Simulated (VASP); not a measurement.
# CdAu (Pm-3m) in VASP: relaxation of the atoms with r2SCAN

Aim: the relaxation of the atoms of CdAu with r2SCAN.

Program: VASP 6.6.1. These are calculated values, not measurements. Logs are shortened: lines on timing, memory, paths and dates and some standing lists are left out, and cuts for length are marked.

## 1. The cell of the first run

It takes space group Pm-3m (No. 221, cubic). The conventional cell has a = 3.418 Å, b = 3.418 Å, c = 3.418 Å, α = 90.00°, β = 90.00°, γ = 90.00°. Within 3.9 Å of Cd (site symmetry m-3m) lie 8 Au at 2.96 Å and 6 Cd at 3.42 Å. Within 3.9 Å of Au (site symmetry m-3m) lie 8 Cd at 2.96 Å and 6 Au at 3.42 Å.

## 2. Relaxation of the atoms, r2SCAN

Input file POSCAR:

```
CdAu
1.0
    3.4177189700      0.0000000000      0.0000000000
    0.0000000000      3.4177189700      0.0000000000
    0.0000000000      0.0000000000      3.4177189700
Cd Au
1 1
Direct
    0.5000000000      0.5000000000      0.5000000000
    0.0000000000      0.0000000000      0.0000000000
```

Input file INCAR.step1:

```
  PREC = Accurate
  ENCUT = 520
  ISMEAR = -1
  SIGMA = 0.1
  LREAL = False
  LASPH = True
  NELM = 60
  GGA = PE
  ALGO = Normal
  EDIFF = 1E-4
  LWAVE = True
  LCHARG = False
```

Input file INCAR.step2:

```
  PREC = Accurate
  ENCUT = 520
  EDIFF = 1E-6
  ISMEAR = -1
  SIGMA = 0.1
  LREAL = False
  LASPH = True
  NELM = 60
  ALGO = Normal
  ISIF = 2
  LWAVE = False
  LCHARG = False
  METAGGA = R2SCAN
  LMIXTAU = True
  IBRION = 2
  NSW = 50
  EDIFFG = -0.01
  ISTART = 1
```

Input file KPOINTS:

```
regular mesh
0
Gamma
  10 10 10
```

Potentials or basis: VASP PAW PBE potentials, release 64 (Cd, Au).

Command:

```
$ cat potpaw_PBE.64/Cd/POTCAR potpaw_PBE.64/Au/POTCAR > POTCAR
$ cp INCAR.step1 INCAR
$ mpirun -np 1 vasp_std > vasp.out
$ cp INCAR.step2 INCAR
$ mpirun -np 1 vasp_std > vasp.out
```

OUTCAR:

```text
PREC = Accurate
   ENCUT = 520
   EDIFF = 1E-6
   ISMEAR = -1
   LREAL = False
   LASPH = True
   NELM = 60
   ISIF = 2
   METAGGA = R2SCAN
   IBRION = 2
   NSW = 50
   EDIFFG = -0.01
   ISTART = 1

 ion  position               nearest neighbor table
   1  0.500  0.500  0.500-   2 2.96   2 2.96   2 2.96   2 2.96   2 2.96   2 2.96   2 2.96   2 2.96

   2  0.000  0.000  0.000-   1 2.96   1 2.96   1 2.96   1 2.96   1 2.96   1 2.96   1 2.96   1 2.96

  LATTYP: Found a simple cubic cell.
 ALAT       =     3.4177189700

  Lattice vectors:

 A1 = (   3.4177189700,   0.0000000000,   0.0000000000)
 A2 = (   0.0000000000,   3.4177189700,   0.0000000000)
 A3 = (   0.0000000000,   0.0000000000,   3.4177189700)

Analysis of symmetry for initial positions (statically):
=====================================================================
 Subroutine PRICEL returns:
 Original cell was already a primitive cell.

 Routine SETGRP: Setting up the symmetry group for a
 simple cubic supercell.

 Subroutine GETGRP returns: Found 48 space group operations
 (whereof 48 operations were pure point group operations)
 out of a pool of 48 trial point group operations.

The static configuration has the point symmetry O_h .

Analysis of symmetry for dynamics (positions and initial velocities):
=====================================================================
 Subroutine PRICEL returns:
 Original cell was already a primitive cell.

 Routine SETGRP: Setting up the symmetry group for a
 simple cubic supercell.

 Subroutine GETGRP returns: Found 48 space group operations
 (whereof 48 operations were pure point group operations)
 out of a pool of 48 trial point group operations.

The dynamic configuration has the point symmetry O_h .

 Subroutine INISYM returns: Found 48 space group operations
 (whereof 48 operations are pure point group operations),
 and found     1 'primitive' translations

----------------------------------------------------------------------------------------

                                     Primitive cell

  volume of cell :      39.9217

  direct lattice vectors                    reciprocal lattice vectors
     3.417718970  0.000000000  0.000000000     0.292592811  0.000000000  0.000000000
     0.000000000  3.417718970  0.000000000     0.000000000  0.292592811  0.000000000
     0.000000000  0.000000000  3.417718970     0.000000000  0.000000000  0.292592811

  length of vectors
     3.417718970  3.417718970  3.417718970     0.292592811  0.292592811  0.292592811

  position of ions in fractional coordinates (direct lattice)
     0.500000000  0.500000000  0.500000000
     0.000000000  0.000000000  0.000000000

  ion indices of the primitive-cell ions
   primitive index   ion index
                 1           1
                 2           2

----------------------------------------------------------------------------------------

 KPOINTS: regular mesh

Automatic generation of k-mesh.
 Grid dimensions read from file:
 generate k-points for:   10   10   10

 Generating k-lattice:

  Cartesian coordinates                     Fractional coordinates (reciprocal lattice)
     0.029259281  0.000000000  0.000000000     0.100000000  0.000000000  0.000000000
     0.000000000  0.029259281  0.000000000     0.000000000  0.100000000  0.000000000
     0.000000000  0.000000000  0.029259281     0.000000000  0.000000000  0.100000000

  Length of vectors
     0.029259281  0.029259281  0.029259281

  Shift w.r.t. Gamma in fractional coordinates (k-lattice)
     0.000000000  0.000000000  0.000000000

 Subroutine IBZKPT returns following result:
 ===========================================

 Found     56 irreducible k-points:

 Following reciprocal coordinates:
            Coordinates               Weight
  0.000000  0.000000  0.000000      1.000000
  0.100000  0.000000  0.000000      6.000000
  0.200000  0.000000  0.000000      6.000000
  0.300000  0.000000  0.000000      6.000000
  0.400000  0.000000  0.000000      6.000000
  0.500000  0.000000  0.000000      3.000000
[... 16 lines left out ...]
  0.200000  0.100000  0.100000     24.000000
  0.300000  0.100000  0.100000     24.000000
 [... further k-points ...]
   k-points           NKPTS =     56   k-points in BZ     NKDIM =     56   number of bands    NBANDS=     15
   number of dos      NEDOS =    301   number of ions     NIONS =      2
   total plane-waves  NPLWV =  21952
   dimension x,y,z NGX =    28 NGY =   28 NGZ =   28
   dimension x,y,z NGXF=    56 NGYF=   56 NGZF=   56
   ions per type =               1   1
   NGX,Y,Z   is equivalent  to a cutoff of  13.62, 13.62, 13.62 a.u.
   NGXF,Y,Z  is equivalent  to a cutoff of  27.24, 27.24, 27.24 a.u.
 SYSTEM =  unknown system
   PREC   = accura    normal or accurate (medium, high low for compatibility)
   ISTART =      1    job   : 0-new  1-cont  2-samecut
   ICHARG =      0    charge: 1-file 2-atom 10-const
   ISPIN  =      1    spin polarized calculation?
   LNONCOLLINEAR =      F non collinear calculations
   LSORBIT =      F    spin-orbit coupling
   LASPH  =      T    aspherical Exc in radial PAW
   ENCUT  =  520.0 eV  38.22 Ry    6.18 a.u.   6.35  6.35  6.35*2*pi/ulx,y,z
   NELM   =     60;   NELMIN=  2; NELMDL=  0     # of ELM steps
   EDIFF  = 0.1E-05   stopping-criterion for ELM
   LREAL  =      F    real-space projection
   EDIFFG = -.1E-01   stopping-criterion for IOM
   NSW    =     50    number of steps for IOM
   IBRION =      2    ionic relax: 0-MD 1-quasi-New 2-CG
   NFREE  =      1    steps in history (QN), initial steepest desc. (CG)
   ISIF   =      2    stress and relaxation
   ISYM   =      2    0-nonsym 1-usesym 2-fastsym
   POTIM  = 0.5000    time-step for ionic-motion
   TEBEG  =    0.0;   TEEND  =   0.0 temperature during run
   PSTRESS=    0.0 pullay stress
   NELECT =      23.0000    total number of electrons
   NUPDOWN=      -1.0000    fix difference up-down
   EMIN   =  10.00;   EMAX   =-10.00  energy-range for DOS
   EFERMI =   0.00;   METHOD = LEGACY
   ISMEAR =    -1;   SIGMA  =   0.10  broadening in eV -4-tet -1-fermi 0-gaus
   EFERMI_NEDOS =   21; number of points for ismear=-14 and -15
   IALGO  =     38    algorithm
   IMIX   =      4    mixing-type and parameters
     AMIX     =   0.40;   BMIX     =  1.00
     AMIX_MAG =   1.60;   BMIX_MAG =  1.00
  volume/ion in A,a.u.               =      19.96       134.70
  Fermi-wavevector in a.u.,A,eV,Ry     =   1.362222  2.574226 25.247619  1.855648
  Thomas-Fermi vector in A             =   2.488730
   LORBIT       =      0    0 simple, 1 ext, 2 COOP (PROOUT), +10 PAW based schemes
   METAGGA = R2SCAN    functional components
   LHFCALC =     F    Hartree Fock is set to
   AEXX    =    0.0000 exact exchange contribution
   IVDW    =     0    specifies the selected vdW correction
   LEPSILON=     F    determine dielectric tensor
   LRPA    =     F    only Hartree local field effects (RPA)
 conjugate gradient relaxation of ions
 non-spin polarized calculation
  energy-cutoff  :      520.00
  volume of cell :       39.92
 maximum number of plane-waves:      1108
 NGX is ok and might be reduce to    28
   NGX = 13   NGY = 13   NGZ = 13

 number of electron      22.9999995 magnetization

 Free energy of the ion-electron system (eV)
  ---------------------------------------------------
  ext. energy  EPLUGINS =         0.00000000
  ---------------------------------------------------
  free energy    TOTEN  =       -71.06813503 eV

  energy without entropy =      -71.05038832  energy(sigma->0) =      -71.05926168

 E-fermi :   5.3321     XC(G=0): -12.4049

 val. band max:        5.3232136279   @ k =   0.3000   0.1000   0.1000
 cond. band min:       5.3953662626   @ k =   0.4000   0.3000   0.2000
 fundamental gap:      0.0721526347
 Fermi energy:         5.3321089274

 k-point     1 :       0.0000    0.0000    0.0000
  band No.  band energies     occupation
      1      -4.2915      2.00000
      2      -4.2915      2.00000
      3      -3.9356      2.00000
      4      -3.6960      2.00000
      5      -3.6960      2.00000
      6      -3.6960      2.00000
      7       0.3755      2.00000
      8       0.3755      2.00000
      9       1.5723      2.00000
     10       1.5723      2.00000
     11       1.5723      2.00000
     12      10.3342      0.00000
     13      10.3342      0.00000
     14      10.3342      0.00000
     15      13.0374      0.00000

 k-point     2 :       0.1000    0.0000    0.0000
  band No.  band energies     occupation
      1      -4.2732      2.00000
      2      -4.2458      2.00000
      3      -3.7763      2.00000
      4      -3.7061      2.00000
      5      -3.7061      2.00000
      6      -3.6857      2.00000
      7       0.3573      2.00000
      8       0.4194      2.00000
      9       1.4823      2.00000
     10       1.4823      2.00000
     11       1.5574      2.00000
     12       9.0047      0.00000
     13      10.6249      0.00000
     14      10.6249      0.00000
     15      13.8605      0.00000

 k-point     3 :       0.2000    0.0000    0.0000
  band No.  band energies     occupation
      1      -4.2243      2.00000
      2      -4.1303      2.00000
      3      -3.7322      2.00000
      4      -3.7322      2.00000
      5      -3.6583      2.00000
      6      -3.3036      2.00000
      7       0.3086      2.00000
      8       0.5367      2.00000
      9       1.2614      2.00000
     10       1.2614      2.00000
     11       1.5181      2.00000
     12       6.8927      0.00000
     13      11.4451      0.00000
     14      11.4451      0.00000
     15      14.5431      0.00000
[... 343 lines left out ...]
 k-point    23 :       0.2000    0.1000    0.1000
  band No.  band energies     occupation
      1      -4.1554      2.00000
      2      -4.0774      2.00000
      3      -3.8187      2.00000
      4      -3.7614      2.00000
      5      -3.7030      2.00000
      6      -2.9134      2.00000
      7       0.3967      2.00000
      8       0.5532      2.00000
      9       1.1010      2.00000
     10       1.2253      2.00000
     11       1.4557      2.00000
     12       7.3454      0.00000
     13       9.9943      0.00000
     14      10.6010      0.00000
     15      16.6793      0.00000

 k-point    24 :       0.3000    0.1000    0.1000
  band No.  band energies     occupation
      1      -4.1033      2.00000
      2      -3.9371      2.00000
      3      -3.8790      2.00000
      4      -3.7977      2.00000
      5      -3.6781      2.00000
      6      -2.1817      2.00000
      7       0.3626      2.00000
      8       0.6078      2.00000
      9       0.9667      2.00000
     10       1.0605      2.00000
     11       1.4329      2.00000
     12       5.3232      1.04445
     13      10.8687      0.00000
     14      11.7143      0.00000
     15      16.9098      0.00000

 [... further k-points ...]
[... 5 lines left out ...]
  --------------------------------------------------------------------------------------
  -------------------------------------------------------------------------------------
  Total       -1.1837474     -1.1837474     -1.1837474      0.0000000      0.0000000     -0.0000000
  in kB      -47.5073260    -47.5073260    -47.5073260      0.0000000      0.0000000     -0.0000000
  external PRESSURE =     -47.5073260 kB  Pullay stress =       0.0000000 kB

 VOLUME and BASIS-vectors are now :
 -----------------------------------------------------------------------------
  energy-cutoff  :      520.00
  volume of cell :       39.92
      direct lattice vectors                 reciprocal lattice vectors
     3.417718970  0.000000000  0.000000000     0.292592811  0.000000000  0.000000000
     0.000000000  3.417718970  0.000000000     0.000000000  0.292592811  0.000000000
     0.000000000  0.000000000  3.417718970     0.000000000  0.000000000  0.292592811

 POSITION                                       TOTAL-FORCE (eV/Angst)
 -----------------------------------------------------------------------------------
      1.70886      1.70886      1.70886         0.000000      0.000000      0.000000
      0.00000      0.00000      0.00000         0.000000      0.000000      0.000000
 -----------------------------------------------------------------------------------
    total drift:                                0.000000      0.000000      0.000000

  FREE ENERGIE OF THE ION-ELECTRON SYSTEM (eV)
  ---------------------------------------------------
  free  energy   TOTEN  =       -71.0681350332 eV

  energy  without entropy=      -71.0503883241  energy(sigma->0) =      -71.05926168

 reached required accuracy - stopping structural energy minimisation
```

Wall time 84 s (1 thread of Intel Xeon 6455B, shared host); peak memory 0.19 GiB.

What came out:

* Free energy: -71.0681 eV
* Pressure after relaxing: -4.8 GPa

Final structure:
```
Cd Au
1.0
     3.41772    0.00000    0.00000
     0.00000    3.41772    0.00000
     0.00000    0.00000    3.41772
Cd Au
1 1
Direct
  0.50000 0.50000 0.50000
  0.00000 0.00000 0.00000
```

Levels at points of the mesh, in eV from the Fermi level:
| k point | band 8 | band 9 | band 10 | band 11 | band 12 | band 13 | band 14 | band 15 |
| --- | --- | --- | --- | --- | --- | --- | --- | --- |
| (0.00, 0.00, 0.00) | -4.96 | -3.76 | -3.76 | -3.76 | 5.00 | 5.00 | 5.00 | 7.71 |
| (0.50, 0.00, 0.00) | -4.61 | -4.57 | -4.57 | -3.92 | -2.75 | 10.38 | 10.38 | 10.80 |
| (0.50, 0.50, 0.00) | -3.96 | -3.96 | -3.38 | -1.29 | -1.29 | 0.12 | 2.21 | 11.11 |
| (0.50, 0.50, 0.50) | -5.57 | -3.34 | -3.34 | 1.72 | 2.28 | 3.94 | 3.94 | 3.94 |

Caveat: the relaxation stopped at its first step, so nothing moved; the PAW data sets were made with another functional, which shifts forces and pressure a little; spin-orbit coupling is left out, which moves the levels of the heavy elements.
